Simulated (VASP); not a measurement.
# LuPt3 (Pm-3m) in VASP: notebook

The runs below take LuPt3 through single point, with r2SCAN.

Program: VASP 6.6.1. These are calculated values, not measurements. Logs are shortened: lines on timing, memory, paths and dates and some standing lists are left out, and cuts for length are marked.

## 1. The cell of the first run

Symmetry: Pm-3m, No. 221, cubic system. The conventional cell has a = 3.971 Å, b = 3.971 Å, c = 3.971 Å, α = 90.00°, β = 90.00°, γ = 90.00°. Within 3.7 Å of Lu (site symmetry m-3m) lie 12 Pt at 2.81 Å. Within 3.7 Å of Pt (site symmetry 4/mmm) lie 4 Lu at 2.81 Å and 8 Pt at 2.81 Å.

## 2. Single point, r2SCAN

Input file POSCAR:

```
LuPt3
1.0
    3.9706827400      0.0000000000      0.0000000000
    0.0000000000      3.9706827400      0.0000000000
    0.0000000000      0.0000000000      3.9706827400
Lu Pt
1 3
Direct
    0.0000000000      0.0000000000      0.0000000000
    0.0000000000      0.5000000000      0.5000000000
    0.5000000000      0.0000000000      0.5000000000
    0.5000000000      0.5000000000      0.0000000000
```

Input file INCAR.step1:

```
PREC = Accurate ; ENCUT = 520
ISMEAR = -1 ; SIGMA = 0.1
LREAL = F ; LASPH = T
NELM = 100 ; NBANDS = 36
GGA = PE ; ALGO = Normal
EDIFF = 1E-4 ; LWAVE = T
LCHARG = F
```

Input file INCAR.step2:

```
PREC = Accurate ; ENCUT = 520
EDIFF = 1E-7 ; ISMEAR = -1
SIGMA = 0.1 ; LREAL = F
LASPH = T ; NELM = 100
ALGO = Normal ; ISIF = 2
LWAVE = F ; LCHARG = T
METAGGA = R2SCAN ; LMIXTAU = T
LELF = T ; LVHAR = T
NBANDS = 36 ; ISTART = 1
```

Input file KPOINTS:

```
Automatic mesh
0
Gamma
  8 8 8
```

Potentials or basis: VASP PAW PBE potentials, release 64 (Lu, Pt).

Run with:

```bash
cat potpaw_PBE.64/Lu/POTCAR potpaw_PBE.64/Pt/POTCAR > POTCAR
cp INCAR.step1 INCAR
mpirun -np 1 vasp_std > vasp.out
cp INCAR.step2 INCAR
mpirun -np 1 vasp_std > vasp.out
```

OUTCAR:

```text
PREC = Accurate
   ENCUT = 520
   EDIFF = 1E-7
   ISMEAR = -1
   LREAL = F
   LASPH = T
   NELM = 100
   ISIF = 2
   METAGGA = R2SCAN
   ISTART = 1

 ion  position               nearest neighbor table
   1  0.000  0.000  0.000-   2 2.81   3 2.81   4 2.81   2 2.81   3 2.81   2 2.81   4 2.81   2 2.81
                             3 2.81   4 2.81   3 2.81   4 2.81
   2  0.000  0.500  0.500-   1 2.81   3 2.81   4 2.81   1 2.81   4 2.81   1 2.81   3 2.81   1 2.81
                             3 2.81   4 2.81   4 2.81   3 2.81
   3  0.500  0.000  0.500-   1 2.81   2 2.81   4 2.81   1 2.81   4 2.81   2 2.81   4 2.81   4 2.81
                             1 2.81   2 2.81   1 2.81   2 2.81
   4  0.500  0.500  0.000-   1 2.81   2 2.81   3 2.81   2 2.81   3 2.81   1 2.81   3 2.81   3 2.81
                             1 2.81   2 2.81   2 2.81   1 2.81

  LATTYP: Found a simple cubic cell.
 ALAT       =     3.9706827400

  Lattice vectors:

 A1 = (   3.9706827400,   0.0000000000,   0.0000000000)
 A2 = (   0.0000000000,   3.9706827400,   0.0000000000)
 A3 = (   0.0000000000,   0.0000000000,   3.9706827400)

Analysis of symmetry for initial positions (statically):
=====================================================================
 Subroutine PRICEL returns:
 Original cell was already a primitive cell.

 Routine SETGRP: Setting up the symmetry group for a
 simple cubic supercell.

 Subroutine GETGRP returns: Found 48 space group operations
 (whereof 48 operations were pure point group operations)
 out of a pool of 48 trial point group operations.

The static configuration has the point symmetry O_h .

Analysis of symmetry for dynamics (positions and initial velocities):
=====================================================================
 Subroutine PRICEL returns:
 Original cell was already a primitive cell.

 Routine SETGRP: Setting up the symmetry group for a
 simple cubic supercell.

 Subroutine GETGRP returns: Found 48 space group operations
 (whereof 48 operations were pure point group operations)
 out of a pool of 48 trial point group operations.

The dynamic configuration has the point symmetry O_h .

 Subroutine INISYM returns: Found 48 space group operations
 (whereof 48 operations are pure point group operations),
 and found     1 'primitive' translations

----------------------------------------------------------------------------------------

                                     Primitive cell

  volume of cell :      62.6031

  direct lattice vectors                    reciprocal lattice vectors
     3.970682740  0.000000000  0.000000000     0.251845858  0.000000000  0.000000000
     0.000000000  3.970682740  0.000000000     0.000000000  0.251845858  0.000000000
     0.000000000  0.000000000  3.970682740     0.000000000  0.000000000  0.251845858

  length of vectors
     3.970682740  3.970682740  3.970682740     0.251845858  0.251845858  0.251845858

  position of ions in fractional coordinates (direct lattice)
     0.000000000  0.000000000  0.000000000
     0.000000000  0.500000000  0.500000000
     0.500000000  0.000000000  0.500000000
     0.500000000  0.500000000  0.000000000

  ion indices of the primitive-cell ions
   primitive index   ion index
                 1           1
                 2           2
                 3           3
                 4           4

----------------------------------------------------------------------------------------

 KPOINTS: Automatic mesh

Automatic generation of k-mesh.
 Grid dimensions read from file:
 generate k-points for:    8    8    8

 Generating k-lattice:

  Cartesian coordinates                     Fractional coordinates (reciprocal lattice)
     0.031480732  0.000000000  0.000000000     0.125000000  0.000000000  0.000000000
     0.000000000  0.031480732  0.000000000     0.000000000  0.125000000  0.000000000
     0.000000000  0.000000000  0.031480732     0.000000000  0.000000000  0.125000000

  Length of vectors
     0.031480732  0.031480732  0.031480732

  Shift w.r.t. Gamma in fractional coordinates (k-lattice)
     0.000000000  0.000000000  0.000000000

 Subroutine IBZKPT returns following result:
 ===========================================

 Found     35 irreducible k-points:

 Following reciprocal coordinates:
            Coordinates               Weight
  0.000000  0.000000  0.000000      1.000000
  0.125000  0.000000  0.000000      6.000000
  0.250000  0.000000  0.000000      6.000000
  0.375000  0.000000  0.000000      6.000000
  0.500000  0.000000  0.000000      3.000000
  0.125000  0.125000  0.000000     12.000000
[... 16 lines left out ...]
  0.375000  0.375000  0.125000     24.000000
  0.500000  0.375000  0.125000     24.000000
 [... further k-points ...]
   k-points           NKPTS =     35   k-points in BZ     NKDIM =     35   number of bands    NBANDS=     36
   number of dos      NEDOS =    301   number of ions     NIONS =      4
   total plane-waves  NPLWV =  27000
   dimension x,y,z NGX =    30 NGY =   30 NGZ =   30
   dimension x,y,z NGXF=    60 NGYF=   60 NGZF=   60
   ions per type =               1   3
   NGX,Y,Z   is equivalent  to a cutoff of  12.56, 12.56, 12.56 a.u.
   NGXF,Y,Z  is equivalent  to a cutoff of  25.12, 25.12, 25.12 a.u.
 SYSTEM =  unknown system
   PREC   = accura    normal or accurate (medium, high low for compatibility)
   ISTART =      1    job   : 0-new  1-cont  2-samecut
   ICHARG =      0    charge: 1-file 2-atom 10-const
   ISPIN  =      1    spin polarized calculation?
   LNONCOLLINEAR =      F non collinear calculations
   LSORBIT =      F    spin-orbit coupling
   LASPH  =      T    aspherical Exc in radial PAW
   ENCUT  =  520.0 eV  38.22 Ry    6.18 a.u.   7.38  7.38  7.38*2*pi/ulx,y,z
   NELM   =    100;   NELMIN=  2; NELMDL=  0     # of ELM steps
   EDIFF  = 0.1E-06   stopping-criterion for ELM
   LREAL  =      F    real-space projection
   EDIFFG = 0.1E-05   stopping-criterion for IOM
   NSW    =      0    number of steps for IOM
   IBRION =     -1    ionic relax: 0-MD 1-quasi-New 2-CG
   NFREE  =      0    steps in history (QN), initial steepest desc. (CG)
   ISIF   =      2    stress and relaxation
   ISYM   =      2    0-nonsym 1-usesym 2-fastsym
   POTIM  = 0.5000    time-step for ionic-motion
   TEBEG  =    0.0;   TEEND  =   0.0 temperature during run
   PSTRESS=    0.0 pullay stress
   NELECT =      55.0000    total number of electrons
   NUPDOWN=      -1.0000    fix difference up-down
   EMIN   =  10.00;   EMAX   =-10.00  energy-range for DOS
   EFERMI =   0.00;   METHOD = LEGACY
   ISMEAR =    -1;   SIGMA  =   0.10  broadening in eV -4-tet -1-fermi 0-gaus
   EFERMI_NEDOS =   21; number of points for ismear=-14 and -15
   IALGO  =     38    algorithm
   IMIX   =      4    mixing-type and parameters
     AMIX     =   0.40;   BMIX     =  1.00
     AMIX_MAG =   1.60;   BMIX_MAG =  1.00
  volume/ion in A,a.u.               =      15.65       105.62
  Fermi-wavevector in a.u.,A,eV,Ry     =   1.567944  2.962984 33.449220  2.458448
  Thomas-Fermi vector in A             =   2.670049
   LORBIT       =      0    0 simple, 1 ext, 2 COOP (PROOUT), +10 PAW based schemes
   METAGGA = R2SCAN    functional components
   LHFCALC =     F    Hartree Fock is set to
   AEXX    =    0.0000 exact exchange contribution
   IVDW    =     0    specifies the selected vdW correction
   LEPSILON=     F    determine dielectric tensor
   LRPA    =     F    only Hartree local field effects (RPA)
 non-spin polarized calculation
  energy-cutoff  :      520.00
  volume of cell :       62.60
 maximum number of plane-waves:      1743
 NGX is ok and might be reduce to    30
   NGX = 15   NGY = 15   NGZ = 15

 number of electron      54.9999994 magnetization

 Free energy of the ion-electron system (eV)
  ---------------------------------------------------
  ext. energy  EPLUGINS =         0.00000000
  ---------------------------------------------------
  free energy    TOTEN  =      -196.86270976 eV

  energy without entropy =     -196.77349144  energy(sigma->0) =     -196.81810060

 E-fermi :   9.0546     XC(G=0): -14.6583

 val. band max:        9.0464151129   @ k =   0.5000   0.5000   0.5000
 cond. band min:       9.0682859746   @ k =   0.2500   0.2500   0.2500
 fundamental gap:      0.0218708617
 Fermi energy:         9.0545782682

 k-point     1 :       0.0000    0.0000    0.0000
  band No.  band energies     occupation
      1     -47.6282      2.00000
      2     -17.7676      2.00000
      3     -17.7676      2.00000
      4     -17.7676      2.00000
      5      -0.5945      2.00000
      6       2.4318      2.00000
[... 28 lines left out ...]
     35      16.9427      0.00000
     36      20.3801      0.00000

 k-point     2 :       0.1250    0.0000    0.0000
  band No.  band energies     occupation
      1     -47.6277      2.00000
      2     -17.7874      2.00000
      3     -17.7704      2.00000
      4     -17.7704      2.00000
      5      -0.3619      2.00000
      6       2.5278      2.00000
[... 28 lines left out ...]
     35      16.8718      0.00000
     36      18.5623      0.00000

 k-point     3 :       0.2500    0.0000    0.0000
  band No.  band energies     occupation
      1     -47.6265      2.00000
      2     -17.8348      2.00000
      3     -17.7774      2.00000
      4     -17.7774      2.00000
      5       0.3023      2.00000
      6       2.7577      2.00000
[... 28 lines left out ...]
     35      17.1067      0.00000
     36      17.1067      0.00000

 k-point     4 :       0.3750    0.0000    0.0000
  band No.  band energies     occupation
      1     -47.6253      2.00000
      2     -17.8816      2.00000
      3     -17.7843      2.00000
      4     -17.7843      2.00000
      5       1.2704      2.00000
      6       2.9164      2.00000
[... 28 lines left out ...]
     35      18.2479      0.00000
     36      18.2479      0.00000

 k-point     5 :       0.5000    0.0000    0.0000
  band No.  band energies     occupation
      1     -47.6248      2.00000
      2     -17.9008      2.00000
      3     -17.7872      2.00000
      4     -17.7872      2.00000
      5       2.0052      2.00000
      6       2.7598      2.00000
[... 655 lines left out ...]
 k-point    22 :       0.5000    0.2500    0.1250
  band No.  band energies     occupation
      1     -47.6240      2.00000
      2     -17.8773      2.00000
      3     -17.8279      2.00000
      4     -17.7995      2.00000
      5       2.5102      2.00000
      6       3.0910      2.00000
[... 28 lines left out ...]
     35      17.2782      0.00000
     36      17.8940      0.00000

 k-point    23 :       0.3750    0.3750    0.1250
  band No.  band energies     occupation
      1     -47.6238      2.00000
      2     -17.8613      2.00000
      3     -17.8464      2.00000
      4     -17.8032      2.00000
      5       2.4322      2.00000
      6       3.4884      2.00000
[... 28 lines left out ...]
     35      16.9477      0.00000
     36      19.0222      0.00000

 k-point    24 :       0.5000    0.3750    0.1250
  band No.  band energies     occupation
      1     -47.6235      2.00000
      2     -17.8643      2.00000
      3     -17.8499      2.00000
      4     -17.8051      2.00000
      5       2.8514      2.00000
      6       3.1585      2.00000
[... 28 lines left out ...]
     35      16.8131      0.00000
     36      19.0044      0.00000

 [... further k-points ...]

------------------------ aborting loop because EDIFF is reached ----------------------------------------

  FORCE on cell =-STRESS in cart. coord.  units (eV):
  Direction    XX          YY          ZZ          XY          YZ          ZX
  --------------------------------------------------------------------------------------
  -------------------------------------------------------------------------------------
  Total        6.1474569      6.1474569      6.1474569     -0.0000000     -0.0000000      0.0000000
  in kB      157.3296264    157.3296264    157.3296264     -0.0000000     -0.0000000      0.0000000
  external PRESSURE =     157.3296264 kB  Pullay stress =       0.0000000 kB

 VOLUME and BASIS-vectors are now :
 -----------------------------------------------------------------------------
  energy-cutoff  :      520.00
  volume of cell :       62.60
      direct lattice vectors                 reciprocal lattice vectors
     3.970682740  0.000000000  0.000000000     0.251845858  0.000000000  0.000000000
     0.000000000  3.970682740  0.000000000     0.000000000  0.251845858  0.000000000
     0.000000000  0.000000000  3.970682740     0.000000000  0.000000000  0.251845858

 POSITION                                       TOTAL-FORCE (eV/Angst)
 -----------------------------------------------------------------------------------
      0.00000      0.00000      0.00000         0.000000      0.000000      0.000000
      0.00000      1.98534      1.98534         0.000000      0.000000      0.000000
      1.98534      0.00000      1.98534         0.000000      0.000000      0.000000
      1.98534      1.98534      0.00000         0.000000      0.000000      0.000000
 -----------------------------------------------------------------------------------
    total drift:                                0.000000      0.000000     -0.000000

  FREE ENERGIE OF THE ION-ELECTRON SYSTEM (eV)
  ---------------------------------------------------
  free  energy   TOTEN  =      -196.8627097622 eV

  energy  without entropy=     -196.7734914404  energy(sigma->0) =     -196.81810060
```

Wall time 9.9 min (1 thread of Intel Xeon 8259CL, shared host); peak memory 0.23 GiB.

What came out:

* Free energy: -196.8627 eV
* Pressure: 15.7 GPa
* Band gap on the k mesh: zero (an odd number of electrons rules out a gap without spin polarisation)

Caveat: the cell stands under pressure; the PAW data sets were made with another functional, which shifts forces and pressure a little; spin-orbit coupling is left out, which moves the levels of the heavy elements.

## 3. Single point, r2SCAN

This run uses another cell than the first one, of 15.98 Å³/atom.

Input file POSCAR:

```
LuPt3
1.0
    3.9986462100      0.0000000000      0.0000000000
    0.0000000000      3.9986462100      0.0000000000
    0.0000000000      0.0000000000      3.9986462100
Lu Pt
1 3
Direct
    0.0000000000      0.0000000000      0.0000000000
    0.0000000000      0.5000000000      0.5000000000
    0.5000000000      0.0000000000      0.5000000000
    0.5000000000      0.5000000000      0.0000000000
```

Input file INCAR.step1:

```
SYSTEM = LuPt3
ALGO = Normal ; EDIFF = 1E-4
ENCUT = 520 ; GGA = PE
ISMEAR = -1 ; LASPH = .True.
LCHARG = .False. ; LREAL = .False.
LWAVE = .True. ; NBANDS = 36
NELM = 60 ; PREC = Accurate
SIGMA = 0.1
```

Input file INCAR.step2:

```
SYSTEM = LuPt3
ALGO = Normal ; EDIFF = 1E-7
ENCUT = 520 ; ISIF = 2
ISMEAR = -1 ; ISTART = 1
LASPH = .True. ; LCHARG = .True.
LELF = .True. ; LMIXTAU = .True.
LREAL = .False. ; LVHAR = .True.
LWAVE = .False. ; METAGGA = R2SCAN
NBANDS = 36 ; NELM = 60
PREC = Accurate ; SIGMA = 0.1
```

Input file KPOINTS:

```
k-points
0
Gamma
  8 8 8
  0 0 0
```

Potentials or basis: VASP PAW PBE potentials, release 64 (Lu, Pt).

Run with:

```bash
cat potpaw_PBE.64/Lu/POTCAR potpaw_PBE.64/Pt/POTCAR > POTCAR
cp INCAR.step1 INCAR
mpirun -np 1 vasp_std > vasp.out
cp INCAR.step2 INCAR
mpirun -np 1 vasp_std > vasp.out
```

OUTCAR:

```text
SYSTEM = LuPt3
   EDIFF = 1E-7
   ENCUT = 520
   ISIF = 2
   ISMEAR = -1
   ISTART = 1
   LASPH = .True.
   LREAL = .False.
   METAGGA = R2SCAN
   NELM = 60
   PREC = Accurate

 ion  position               nearest neighbor table
   1  0.000  0.000  0.000-   2 2.83   3 2.83   4 2.83   2 2.83   3 2.83   2 2.83   4 2.83   2 2.83
                             3 2.83   4 2.83   3 2.83   4 2.83
   2  0.000  0.500  0.500-   1 2.83   3 2.83   4 2.83   1 2.83   4 2.83   1 2.83   3 2.83   1 2.83
                             3 2.83   4 2.83   4 2.83   3 2.83
   3  0.500  0.000  0.500-   1 2.83   2 2.83   4 2.83   1 2.83   4 2.83   2 2.83   4 2.83   4 2.83
[... 1141 lines left out ...]
  -------------------------------------------------------------------------------------
  Total        4.0573774      4.0573774      4.0573774      0.0000000     -0.0000000      0.0000000
  in kB      101.6756698    101.6756698    101.6756698      0.0000000     -0.0000000      0.0000000
  external PRESSURE =     101.6756698 kB  Pullay stress =       0.0000000 kB

 VOLUME and BASIS-vectors are now :
 -----------------------------------------------------------------------------
  energy-cutoff  :      520.00
  volume of cell :       63.94
      direct lattice vectors                 reciprocal lattice vectors
     3.998646210  0.000000000  0.000000000     0.250084641  0.000000000  0.000000000
     0.000000000  3.998646210  0.000000000     0.000000000  0.250084641  0.000000000
     0.000000000  0.000000000  3.998646210     0.000000000  0.000000000  0.250084641

 POSITION                                       TOTAL-FORCE (eV/Angst)
 -----------------------------------------------------------------------------------
      0.00000      0.00000      0.00000         0.000000      0.000000      0.000000
      0.00000      1.99932      1.99932         0.000000      0.000000      0.000000
      1.99932      0.00000      1.99932         0.000000      0.000000      0.000000
      1.99932      1.99932      0.00000         0.000000      0.000000      0.000000
 -----------------------------------------------------------------------------------
    total drift:                                0.000000      0.000000     -0.000000

  FREE ENERGIE OF THE ION-ELECTRON SYSTEM (eV)
  ---------------------------------------------------
  free  energy   TOTEN  =      -196.9717446504 eV

  energy  without entropy=     -196.8809292322  energy(sigma->0) =     -196.92633694
```

OUTCAR.step1:

```text
SYSTEM = LuPt3
   EDIFF = 1E-4
   ENCUT = 520
   GGA = PE
   ISMEAR = -1
   LASPH = .True.
[... 1168 lines left out ...]
      0.00000      1.99932      1.99932         0.000000      0.000000      0.000000
      1.99932      0.00000      1.99932         0.000000      0.000000      0.000000
      1.99932      1.99932      0.00000         0.000000      0.000000      0.000000
 -----------------------------------------------------------------------------------
    total drift:                                0.000000      0.000000     -0.000000

  FREE ENERGIE OF THE ION-ELECTRON SYSTEM (eV)
  ---------------------------------------------------
  free  energy   TOTEN  =       -26.7385600113 eV

  energy  without entropy=      -26.6438324159  energy(sigma->0) =      -26.69119621
```

Wall time 11 min (1 thread of Intel Xeon 8259CL, shared host); peak memory 0.23 GiB.

What came out:

- Free energy: -196.9717 eV
- Pressure: 10.2 GPa
- Band gap on the k mesh: zero (an odd number of electrons rules out a gap without spin polarisation)

Caveat: the cell stands under pressure; the PAW data sets were made with another functional, which shifts forces and pressure a little; spin-orbit coupling is left out, which moves the levels of the heavy elements.

[end of part 1 of 2]

The gap in the log of VASP goes by the Fermi energy; the results here count the filled bands.